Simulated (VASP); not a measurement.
# Yb (Fm-3m) in VASP: single point with PBE

Aim: the single point of Yb with PBE.

All numbers are computed with VASP 6.6.1; they aren't measurements. Logs are shortened: lines on timing, memory, paths and dates and some standing lists are left out, and cuts for length are marked.

## 1. The cell of the first run

It takes space group Fm-3m (No. 225, cubic). The conventional cell has a = 5.275 Å, b = 5.275 Å, c = 5.275 Å, α = 90.00°, β = 90.00°, γ = 90.00°. Yb (site symmetry m-3m) has 12 Yb at 3.73 Å within 4.9 Å.

## 2. Single point, PBE (36.70 Å³/atom)

File INCAR:

```
PREC = Accurate
ENCUT = 520
EDIFF = 1E-6
ISMEAR = 0
SIGMA = 0.1
LREAL = F
LASPH = T
NELM = 60
ALGO = Normal
ISIF = 2
LWAVE = F
LCHARG = F
GGA = PE
NBANDS = 18
```

File KPOINTS:

```
Automatic mesh
0
Gamma
  16 16 16
```

File POSCAR:

```
Yb
1.0
    0.0000000000      2.6376525827      2.6376525827
    2.6376525827      0.0000000000      2.6376525827
    2.6376525827      2.6376525827      0.0000000000
Yb
1
Direct
    0.0000000000      0.0000000000      0.0000000000
```

Potentials or basis: VASP PAW PBE potentials, release 64 (Yb).

Command:

```
$ cat potpaw_PBE.64/Yb/POTCAR > POTCAR
$ mpirun -np 1 vasp_std > vasp.out
```

OUTCAR:

```text
PREC = Accurate
   ENCUT = 520
   EDIFF = 1E-6
   ISMEAR = 0
   LREAL = F
   LASPH = T
   NELM = 60
   ISIF = 2
   GGA = PE

 ion  position               nearest neighbor table
   1  0.000  0.000  0.000-

  LATTYP: Found a face centered cubic cell.
 ALAT       =     5.2753051654

  Lattice vectors:

 A1 = (   0.0000000000,   2.6376525827,   2.6376525827)
 A2 = (   2.6376525827,   0.0000000000,   2.6376525827)
 A3 = (   2.6376525827,   2.6376525827,   0.0000000000)

Analysis of symmetry for initial positions (statically):
=====================================================================
 Subroutine PRICEL returns:
 Original cell was already a primitive cell.

 Routine SETGRP: Setting up the symmetry group for a
 face centered cubic supercell.

 Subroutine GETGRP returns: Found 48 space group operations
 (whereof 48 operations were pure point group operations)
 out of a pool of 48 trial point group operations.

The static configuration has the point symmetry O_h .

Analysis of symmetry for dynamics (positions and initial velocities):
=====================================================================
 Subroutine PRICEL returns:
 Original cell was already a primitive cell.

 Routine SETGRP: Setting up the symmetry group for a
 face centered cubic supercell.

 Subroutine GETGRP returns: Found 48 space group operations
 (whereof 48 operations were pure point group operations)
 out of a pool of 48 trial point group operations.

The dynamic configuration has the point symmetry O_h .

 Subroutine INISYM returns: Found 48 space group operations
 (whereof 48 operations are pure point group operations),
 and found     1 'primitive' translations

----------------------------------------------------------------------------------------

                                     Primitive cell

  volume of cell :      36.7014

  direct lattice vectors                    reciprocal lattice vectors
     0.000000000  2.637652583  2.637652583    -0.189562493  0.189562493  0.189562493
     2.637652583  0.000000000  2.637652583     0.189562493 -0.189562493  0.189562493
     2.637652583  2.637652583  0.000000000     0.189562493  0.189562493 -0.189562493

  length of vectors
     3.730204055  3.730204055  3.730204055     0.328331870  0.328331870  0.328331870

  position of ions in fractional coordinates (direct lattice)
     0.000000000  0.000000000  0.000000000

  ion indices of the primitive-cell ions
   primitive index   ion index
                 1           1

----------------------------------------------------------------------------------------

 KPOINTS: Automatic mesh

Automatic generation of k-mesh.
 Grid dimensions read from file:
 generate k-points for:   16   16   16

 Generating k-lattice:

  Cartesian coordinates                     Fractional coordinates (reciprocal lattice)
    -0.011847656  0.011847656  0.011847656     0.062500000  0.000000000  0.000000000
     0.011847656 -0.011847656  0.011847656     0.000000000  0.062500000  0.000000000
     0.011847656  0.011847656 -0.011847656     0.000000000  0.000000000  0.062500000

  Length of vectors
     0.020520742  0.020520742  0.020520742

  Shift w.r.t. Gamma in fractional coordinates (k-lattice)
     0.000000000  0.000000000  0.000000000

 Subroutine IBZKPT returns following result:
 ===========================================

 Found    145 irreducible k-points:

 Following reciprocal coordinates:
            Coordinates               Weight
  0.000000  0.000000  0.000000      1.000000
  0.062500  0.000000  0.000000      8.000000
  0.125000  0.000000  0.000000      8.000000
  0.187500  0.000000  0.000000      8.000000
  0.250000  0.000000  0.000000      8.000000
  0.312500  0.000000  0.000000      8.000000
[... 16 lines left out ...]
 -0.125000  0.062500  0.000000     24.000000
 -0.062500  0.062500  0.000000     12.000000
 [... further k-points ...]
   k-points           NKPTS =    145   k-points in BZ     NKDIM =    145   number of bands    NBANDS=     18
   number of dos      NEDOS =    301   number of ions     NIONS =      1
   total plane-waves  NPLWV =  21952
   dimension x,y,z NGX =    28 NGY =   28 NGZ =   28
   dimension x,y,z NGXF=    56 NGYF=   56 NGZF=   56
   ions per type =               1
   NGX,Y,Z   is equivalent  to a cutoff of  12.48, 12.48, 12.48 a.u.
   NGXF,Y,Z  is equivalent  to a cutoff of  24.96, 24.96, 24.96 a.u.
 SYSTEM =  unknown system
   PREC   = accura    normal or accurate (medium, high low for compatibility)
   ISTART =      0    job   : 0-new  1-cont  2-samecut
   ICHARG =      2    charge: 1-file 2-atom 10-const
   ISPIN  =      1    spin polarized calculation?
   LNONCOLLINEAR =      F non collinear calculations
   LSORBIT =      F    spin-orbit coupling
   LASPH  =      T    aspherical Exc in radial PAW
   ENCUT  =  520.0 eV  38.22 Ry    6.18 a.u.   6.94  6.94  6.94*2*pi/ulx,y,z
   NELM   =     60;   NELMIN=  2; NELMDL= -5     # of ELM steps
   EDIFF  = 0.1E-05   stopping-criterion for ELM
   LREAL  =      F    real-space projection
   EDIFFG = 0.1E-04   stopping-criterion for IOM
   NSW    =      0    number of steps for IOM
   IBRION =     -1    ionic relax: 0-MD 1-quasi-New 2-CG
   NFREE  =      0    steps in history (QN), initial steepest desc. (CG)
   ISIF   =      2    stress and relaxation
   ISYM   =      2    0-nonsym 1-usesym 2-fastsym
   POTIM  = 0.5000    time-step for ionic-motion
   TEBEG  =    0.0;   TEEND  =   0.0 temperature during run
   PSTRESS=    0.0 pullay stress
   NELECT =      24.0000    total number of electrons
   NUPDOWN=      -1.0000    fix difference up-down
   EMIN   =  10.00;   EMAX   =-10.00  energy-range for DOS
   EFERMI =   0.00;   METHOD = LEGACY
   ISMEAR =     0;   SIGMA  =   0.10  broadening in eV -4-tet -1-fermi 0-gaus
   EFERMI_NEDOS =   21; number of points for ismear=-14 and -15
   IALGO  =     38    algorithm
   IMIX   =      4    mixing-type and parameters
     AMIX     =   0.40;   BMIX     =  1.00
     AMIX_MAG =   1.60;   BMIX_MAG =  1.00
  volume/ion in A,a.u.               =      36.70       247.67
  Fermi-wavevector in a.u.,A,eV,Ry     =   1.420968  2.685240 27.472207  2.019150
  Thomas-Fermi vector in A             =   2.541827
   LORBIT       =      0    0 simple, 1 ext, 2 COOP (PROOUT), +10 PAW based schemes
   GGA     = PE    functional components
   LHFCALC =     F    Hartree Fock is set to
   AEXX    =    0.0000 exact exchange contribution
   IVDW    =     0    specifies the selected vdW correction
   LEPSILON=     F    determine dielectric tensor
   LRPA    =     F    only Hartree local field effects (RPA)
 non-spin polarized calculation
 Gauss-broadening in eV      SIGMA  =   0.10
  energy-cutoff  :      520.00
  volume of cell :       36.70
 maximum number of plane-waves:      1010
   NGX = 13   NGY = 13   NGZ = 13

 number of electron      24.0000002 magnetization

 Free energy of the ion-electron system (eV)
  ---------------------------------------------------
  ext. energy  EPLUGINS =         0.00000000
  ---------------------------------------------------
  free energy    TOTEN  =        -3.56672024 eV

  energy without entropy =       -3.56221906  energy(sigma->0) =       -3.56446965

 E-fermi :   1.5441     XC(G=0):  -9.3488

 val. band max:        1.5433687664   @ k =  -0.3750   0.3125   0.0625
 cond. band min:       1.5475703116   @ k =  -0.3125   0.3750   0.1875
 fundamental gap:      0.0042015452
 Fermi energy:         1.5440840355

 k-point     1 :       0.0000    0.0000    0.0000
  band No.  band energies     occupation
      1     -50.2062      2.00000
      2     -22.4098      2.00000
      3     -22.4098      2.00000
      4     -22.4098      2.00000
      5      -3.6018      2.00000
      6       1.0799      2.00000
[... 10 lines left out ...]
     17       6.4443      0.00000
     18      10.9330      0.00000

 k-point     2 :       0.0625    0.0000    0.0000
  band No.  band energies     occupation
      1     -50.2056      2.00000
      2     -22.4223      2.00000
      3     -22.4115      2.00000
      4     -22.4115      2.00000
      5      -3.5127      2.00000
      6       1.0808      2.00000
[... 10 lines left out ...]
     17       6.3861      0.00000
     18      11.1542      0.00000

 k-point     3 :       0.1250    0.0000    0.0000
  band No.  band energies     occupation
      1     -50.2040      2.00000
      2     -22.4577      2.00000
      3     -22.4162      2.00000
      4     -22.4162      2.00000
      5      -3.2508      2.00000
      6       1.0836      2.00000
[... 10 lines left out ...]
     17       6.2633      0.00000
     18      11.6500      0.00000

 k-point     4 :       0.1875    0.0000    0.0000
  band No.  band energies     occupation
      1     -50.2015      2.00000
      2     -22.5100      2.00000
      3     -22.4233      2.00000
      4     -22.4233      2.00000
      5      -2.8329      2.00000
      6       1.0887      2.00000
[... 10 lines left out ...]
     17       6.2167      0.00000
     18      11.1835      0.00000

 k-point     5 :       0.2500    0.0000    0.0000
  band No.  band energies     occupation
      1     -50.1987      2.00000
      2     -22.5709      2.00000
      3     -22.4316      2.00000
      4     -22.4316      2.00000
      5      -2.2889      2.00000
      6       1.0964      2.00000
[... 10 lines left out ...]
     17       6.3973      0.00000
     18      10.4613      0.00000

 k-point     6 :       0.3125    0.0000    0.0000
  band No.  band energies     occupation
      1     -50.1958      2.00000
      2     -22.6309      2.00000
      3     -22.4398      2.00000
      4     -22.4398      2.00000
      5      -1.6655      2.00000
      6       1.1061      2.00000
[... 10 lines left out ...]
     17       6.8058      0.00000
     18       9.8429      0.00000

 k-point     7 :       0.3750    0.0000    0.0000
  band No.  band energies     occupation
      1     -50.1934      2.00000
      2     -22.6811      2.00000
      3     -22.4469      2.00000
      4     -22.4469      2.00000
      5      -1.0363      2.00000
      6       1.1136      2.00000
[... 10 lines left out ...]
     17       7.3185      0.00000
     18       9.3359      0.00000

 k-point     8 :       0.4375    0.0000    0.0000
  band No.  band energies     occupation
      1     -50.1918      2.00000
      2     -22.7143      2.00000
      3     -22.4515      2.00000
      4     -22.4515      2.00000
      5      -0.5210      2.00000
      6       1.1110      2.00000
[... 10 lines left out ...]
     17       7.7722      0.00000
     18       8.9648      0.00000
[... 229 lines left out ...]
     17       7.8010      0.00000
     18       9.1871      0.00000

 k-point    20 :      -0.3125    0.0625    0.0000
  band No.  band energies     occupation
      1     -50.1946      2.00000
      2     -22.6474      2.00000
      3     -22.4550      2.00000
      4     -22.4397      2.00000
      5      -1.3796      2.00000
      6       1.1106      2.00000
[... 10 lines left out ...]
     17       7.3525      0.00000
     18       9.7586      0.00000

 k-point    21 :      -0.2500    0.0625    0.0000
  band No.  band energies     occupation
      1     -50.1974      2.00000
      2     -22.5917      2.00000
      3     -22.4471      2.00000
      4     -22.4310      2.00000
      5      -2.0148      2.00000
      6       1.1008      2.00000
[... 10 lines left out ...]
     17       6.8957      0.00000
     18      10.3974      0.00000

 k-point    22 :      -0.1875    0.0625    0.0000
  band No.  band energies     occupation
      1     -50.2002      2.00000
      2     -22.5324      2.00000
      3     -22.4377      2.00000
      4     -22.4227      2.00000
      5      -2.5898      2.00000
      6       1.0920      2.00000
[... 10 lines left out ...]
     17       6.5724      0.00000
     18      11.0967      0.00000

 k-point    23 :      -0.1250    0.0625    0.0000
  band No.  band energies     occupation
      1     -50.2028      2.00000
      2     -22.4787      2.00000
      3     -22.4280      2.00000
      4     -22.4161      2.00000
      5      -3.0515      2.00000
      6       1.0859      2.00000
[... 10 lines left out ...]
     17       6.4426      0.00000
     18      11.8072      0.00000

 k-point    24 :      -0.0625    0.0625    0.0000
  band No.  band energies     occupation
      1     -50.2047      2.00000
      2     -22.4398      2.00000
      3     -22.4188      2.00000
      4     -22.4121      2.00000
      5      -3.3659      2.00000
      6       1.0823      2.00000
[... 10 lines left out ...]
     17       6.4293      0.00000
     18      11.4973      0.00000

 [... further k-points ...]

------------------------ aborting loop because EDIFF is reached ----------------------------------------

  FORCE on cell =-STRESS in cart. coord.  units (eV):
  Direction    XX          YY          ZZ          XY          YZ          ZX
  --------------------------------------------------------------------------------------
  -------------------------------------------------------------------------------------
  Total        0.8121491      0.8121491      0.8121491      0.0000000     -0.0000000      0.0000000
  in kB       35.4538636     35.4538636     35.4538636      0.0000000     -0.0000000      0.0000000
  external PRESSURE =      35.4538636 kB  Pullay stress =       0.0000000 kB

 VOLUME and BASIS-vectors are now :
 -----------------------------------------------------------------------------
  energy-cutoff  :      520.00
  volume of cell :       36.70
      direct lattice vectors                 reciprocal lattice vectors
     0.000000000  2.637652583  2.637652583    -0.189562493  0.189562493  0.189562493
     2.637652583  0.000000000  2.637652583     0.189562493 -0.189562493  0.189562493
     2.637652583  2.637652583  0.000000000     0.189562493  0.189562493 -0.189562493

 POSITION                                       TOTAL-FORCE (eV/Angst)
 -----------------------------------------------------------------------------------
      0.00000      0.00000      0.00000        -0.000000     -0.000000      0.000000
 -----------------------------------------------------------------------------------
    total drift:                               -0.000000     -0.000000     -0.000000

  FREE ENERGIE OF THE ION-ELECTRON SYSTEM (eV)
  ---------------------------------------------------
  free  energy   TOTEN  =        -3.5667202438 eV

  energy  without entropy=       -3.5622190563  energy(sigma->0) =       -3.56446965
```

It took 77 s on 1 thread of Intel Xeon 6975P-C (Granite Rapids), shared host; peak memory 0.24 GiB.

What came out:

| Item | Value |
| --- | --- |
| Free energy | -3.5667 eV |
| Pressure | 3.5 GPa |
| Band gap on the k mesh | zero (filled and empty bands overlap) |

Caveat: the cell stands under pressure; spin-orbit coupling is left out, which moves the levels of the heavy elements.
